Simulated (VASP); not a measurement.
# TaRu (P4/mmm) in VASP: notebook, part 2 of 2

VASP 6.6.1. Earlier steps stand in the parts before.

**4. Single point, PBEsol, collinear spin, ferromagnetic start (14.09 Å³/atom)**

INCAR reads:

```
PREC = Accurate
ENCUT = 520
EDIFF = 1E-6
ISMEAR = 0
SIGMA = 0.15
LREAL = F
LASPH = T
NELM = 150
ALGO = Fast
ISIF = 2
LWAVE = F
LCHARG = F
ISPIN = 2
MAGMOM = 0 1.2
LORBIT = 11
NUPDOWN = 1.2
LMAXMIX = 4
GGA = PS
NBANDS = 24
```

KPOINTS reads:

```
Automatic mesh
0
Gamma
  16 16 14
```

POSCAR reads:

```
TaRu
1.0
    2.9298552114      0.0000000000      0.0000000000
    0.0000000000      2.9298552114      0.0000000000
    0.0000000000      0.0000000000      3.2823661185
Ta Ru
1 1
Direct
    0.5000000000      0.5000000000      0.5000000000
    0.0000000000      0.0000000000      0.0000000000
```

Potentials or basis: VASP PAW PBE potentials, release 64 (Ta_pv, Ru_pv).

Launch:

```bash
cat potpaw_PBE.64/Ta_pv/POTCAR potpaw_PBE.64/Ru_pv/POTCAR > POTCAR
mpirun -np 1 vasp_std > vasp.out
```

OUTCAR:

```text
PREC = Accurate
   ENCUT = 520
   EDIFF = 1E-6
   ISMEAR = 0
   LREAL = F
   LASPH = T
   NELM = 150
   ISIF = 2
   ISPIN = 2
   LORBIT = 11
   NUPDOWN = 1.2
   GGA = PS

 ion  position               nearest neighbor table
   1  0.500  0.500  0.500-   2 2.64   2 2.64   2 2.64   2 2.64   2 2.64   2 2.64   2 2.64   2 2.64

   2  0.000  0.000  0.000-   1 2.64   1 2.64   1 2.64   1 2.64   1 2.64   1 2.64   1 2.64   1 2.64

  LATTYP: Found a simple tetragonal cell.
 ALAT       =     2.9298552114
 C/A-ratio  =     1.1203168354

  Lattice vectors:

 A1 = (   2.9298552114,   0.0000000000,   0.0000000000)
 A2 = (   0.0000000000,   2.9298552114,   0.0000000000)
 A3 = (   0.0000000000,   0.0000000000,   3.2823661185)

Analysis of symmetry for initial positions (statically):
=====================================================================
 Subroutine PRICEL returns:
 Original cell was already a primitive cell.

 Routine SETGRP: Setting up the symmetry group for a
 simple tetragonal supercell.

 Subroutine GETGRP returns: Found 16 space group operations
 (whereof 16 operations were pure point group operations)
 out of a pool of 16 trial point group operations.

The static configuration has the point symmetry D_4h.

Analysis of symmetry for dynamics (positions and initial velocities):
=====================================================================
 Subroutine PRICEL returns:
 Original cell was already a primitive cell.

 Routine SETGRP: Setting up the symmetry group for a
 simple tetragonal supercell.

 Subroutine GETGRP returns: Found 16 space group operations
 (whereof 16 operations were pure point group operations)
 out of a pool of 16 trial point group operations.

The dynamic configuration has the point symmetry D_4h.

Analysis of structural, dynamic, and magnetic symmetry:
=====================================================================
 Subroutine PRICEL returns:
 Original cell was already a primitive cell.

 Routine SETGRP: Setting up the symmetry group for a
 simple tetragonal supercell.

 Subroutine GETGRP returns: Found 16 space group operations
 (whereof 16 operations were pure point group operations)
 out of a pool of 16 trial point group operations.

The overall configuration has the point symmetry D_4h.

 Subroutine INISYM returns: Found 16 space group operations
 (whereof 16 operations are pure point group operations),
 and found     1 'primitive' translations

----------------------------------------------------------------------------------------

                                     Primitive cell

  volume of cell :      28.1760

  direct lattice vectors                    reciprocal lattice vectors
     2.929855211  0.000000000  0.000000000     0.341313795  0.000000000  0.000000000
     0.000000000  2.929855211  0.000000000     0.000000000  0.341313795  0.000000000
     0.000000000  0.000000000  3.282366119     0.000000000  0.000000000  0.304658275

  length of vectors
     2.929855211  2.929855211  3.282366119     0.341313795  0.341313795  0.304658275

  position of ions in fractional coordinates (direct lattice)
     0.500000000  0.500000000  0.500000000
     0.000000000  0.000000000  0.000000000

[... 63 lines left out ...]
   ions per type =               1   1
   NGX,Y,Z   is equivalent  to a cutoff of  13.62, 13.62, 12.16 a.u.
   NGXF,Y,Z  is equivalent  to a cutoff of  27.24, 27.24, 24.31 a.u.
 SYSTEM =  unknown system
   PREC   = accura    normal or accurate (medium, high low for compatibility)
   ISTART =      0    job   : 0-new  1-cont  2-samecut
   ICHARG =      2    charge: 1-file 2-atom 10-const
   ISPIN  =      2    spin polarized calculation?
   LNONCOLLINEAR =      F non collinear calculations
   LSORBIT =      F    spin-orbit coupling
   LASPH  =      T    aspherical Exc in radial PAW
   ENCUT  =  520.0 eV  38.22 Ry    6.18 a.u.   5.45  5.45  6.10*2*pi/ulx,y,z
   NELM   =    150;   NELMIN=  2; NELMDL= -5     # of ELM steps
   EDIFF  = 0.1E-05   stopping-criterion for ELM
   LREAL  =      F    real-space projection
   EDIFFG = 0.1E-04   stopping-criterion for IOM
   NSW    =      0    number of steps for IOM
   IBRION =     -1    ionic relax: 0-MD 1-quasi-New 2-CG
   NFREE  =      0    steps in history (QN), initial steepest desc. (CG)
   ISIF   =      2    stress and relaxation
   ISYM   =      2    0-nonsym 1-usesym 2-fastsym
   POTIM  = 0.5000    time-step for ionic-motion
   TEBEG  =    0.0;   TEEND  =   0.0 temperature during run
   PSTRESS=    0.0 pullay stress
   NELECT =      25.0000    total number of electrons
   NUPDOWN=       1.2000    fix difference up-down
   EMIN   =  10.00;   EMAX   =-10.00  energy-range for DOS
   EFERMI =   0.00;   METHOD = LEGACY
   ISMEAR =     0;   SIGMA  =   0.15  broadening in eV -4-tet -1-fermi 0-gaus
   EFERMI_NEDOS =   21; number of points for ismear=-14 and -15
   IALGO  =     68    algorithm
   IMIX   =      4    mixing-type and parameters
     AMIX     =   0.40;   BMIX     =  1.00
     AMIX_MAG =   1.60;   BMIX_MAG =  1.00
  volume/ion in A,a.u.               =      14.09        95.07
  Fermi-wavevector in a.u.,A,eV,Ry     =   1.573120  2.972765 33.670406  2.474705
  Thomas-Fermi vector in A             =   2.674452
   LORBIT       =     11    0 simple, 1 ext, 2 COOP (PROOUT), +10 PAW based schemes
   GGA     = PS    functional components
   LHFCALC =     F    Hartree Fock is set to
   AEXX    =    0.0000 exact exchange contribution
   IVDW    =     0    specifies the selected vdW correction
   LEPSILON=     F    determine dielectric tensor
   LRPA    =     F    only Hartree local field effects (RPA)
 spin polarized calculation
 RMM-DIIS sequential band-by-band and
 Gauss-broadening in eV      SIGMA  =   0.15
  energy-cutoff  :      520.00
  volume of cell :       28.18
 maximum number of plane-waves:       778
 NGX is ok and might be reduce to    24
   NGX = 11   NGY = 11   NGZ = 13

 number of electron      25.0000009 magnetization       1.2000001

 Free energy of the ion-electron system (eV)
  ---------------------------------------------------
  ext. energy  EPLUGINS =         0.00000000
  ---------------------------------------------------
  free energy    TOTEN  =       -22.72761843 eV

  energy without entropy =      -22.71344772  energy(sigma->0) =      -22.72053308

 E-fermi :   9.8014     XC(G=0): -14.0446

 val. band max:       11.1324930463   @ k =   0.5000   0.2500   0.2143
 cond. band min:       9.8026223645   @ k =   0.1250   0.0625   0.5000
 fundamental gap:     -1.3298706819
 Fermi energy:        11.1329480592

 spin component 1

 k-point     1 :       0.0000    0.0000    0.0000
  band No.  band energies     occupation
      1     -32.6466      1.00000
      2     -32.4601      1.00000
      3     -32.4601      1.00000
      4     -23.9056      1.00000
      5     -23.6807      1.00000
      6     -23.6807      1.00000
[... 637 lines left out ...]
     23      27.3611      0.00000
     24      28.6264      0.00000

 [... further k-points ...]

 spin component 2

 k-point     1 :       0.0000    0.0000    0.0000
  band No.  band energies     occupation
      1     -32.2120      1.00000
      2     -32.0911      1.00000
      3     -32.0911      1.00000
      4     -23.6575      1.00000
      5     -23.4065      1.00000
      6     -23.4065      1.00000
[... 637 lines left out ...]
     23      27.7837      0.00000
     24      28.9682      0.00000

 [... further k-points ...]
[... 5 lines left out ...]
  --------------------------------------------------------------------------------------
  -------------------------------------------------------------------------------------
  Total        5.9559550      5.9559550      6.1449390      0.0000000      0.0000000      0.0000000
  in kB      338.6746173    338.6746173    349.4208526      0.0000000      0.0000000      0.0000000
  external PRESSURE =     342.2566957 kB  Pullay stress =       0.0000000 kB

 VOLUME and BASIS-vectors are now :
 -----------------------------------------------------------------------------
  energy-cutoff  :      520.00
  volume of cell :       28.18
      direct lattice vectors                 reciprocal lattice vectors
     2.929855211  0.000000000  0.000000000     0.341313795  0.000000000  0.000000000
     0.000000000  2.929855211  0.000000000     0.000000000  0.341313795  0.000000000
     0.000000000  0.000000000  3.282366119     0.000000000  0.000000000  0.304658275

 POSITION                                       TOTAL-FORCE (eV/Angst)
 -----------------------------------------------------------------------------------
      1.46493      1.46493      1.64118         0.000000      0.000000      0.000000
      0.00000      0.00000      0.00000         0.000000      0.000000      0.000000
 -----------------------------------------------------------------------------------
    total drift:                                0.000000      0.000000     -0.000000

  FREE ENERGIE OF THE ION-ELECTRON SYSTEM (eV)
  ---------------------------------------------------
  free  energy   TOTEN  =       -22.7276184273 eV

  energy  without entropy=      -22.7134477246  energy(sigma->0) =      -22.72053308

 total charge

# of ion       s       p       d       tot
------------------------------------------
    1        0.411   6.255   2.452   9.118
    2        0.442   6.334   6.198  12.974
--------------------------------------------------
tot          0.853  12.589   8.651  22.092

 magnetization (x)

# of ion       s       p       d       tot
------------------------------------------
    1        0.010   0.028   0.417   0.455
    2        0.018   0.048   0.476   0.542
--------------------------------------------------
tot          0.028   0.076   0.893   0.996
```

Wall time 2.1 min (1 thread of Intel Xeon 6975P-C (Granite Rapids), shared host); peak memory 0.44 GiB.

What came out:

```yaml
Free_energy: -22.7276 eV
Pressure: 34.2 GPa
Net_moment: 1.20 μB per cell
Site_moments: Ta +0.46; Ru +0.54 μB
Valence_electrons_inside_the_program's_atomic_spheres: Ta 9.12; Ru 12.97
```

Stress tensor (GPa, compression positive):
```
33.87  0.00  0.00
 0.00 33.87  0.00
 0.00  0.00 34.94
```

Caveat: the cell stands under pressure; the PAW data sets were made with another functional, which shifts forces and pressure a little; spin-orbit coupling is left out, which moves the levels of the heavy elements; the total moment is fixed, so each spin has its own Fermi level and the state may be an excited one.

**5. Summary**

| fixed moment (μB) | cell | pressure (GPa) | moment (μB) |
| --- | --- | --- | --- |
| 0.75 | a = 2.930, b = 2.930, c = 3.282 Å, 2 atoms | 32.8 | 0.75 |
| 1.2 | a = 3.068, b = 3.068, c = 3.437 Å, 2 atoms | -8.8 | 1.20 |
| 1.2 | a = 2.930, b = 2.930, c = 3.282 Å, 2 atoms | 34.2 | 1.20 |

Alike in all rows: task single point; level PBEsol; potentials or basis VASP PAW PBE potentials, release 64 (Ta_pv, Ru_pv); spin collinear, ferromagnetic start; k mesh 16 × 16 × 14; cutoff (eV) 520; smearing gaussian 0.15 eV.

Caveats: the PAW data sets were made with another functional, which shifts forces and pressure a little; spin-orbit coupling is left out, which moves the levels of the heavy elements; the total moment is fixed, so each spin has its own Fermi level and the state may be an excited one; the cell stands under pressure (at least some runs); the cell stands under tension (at least some runs).

Absolute energies hang on the potentials; compare differences alone.
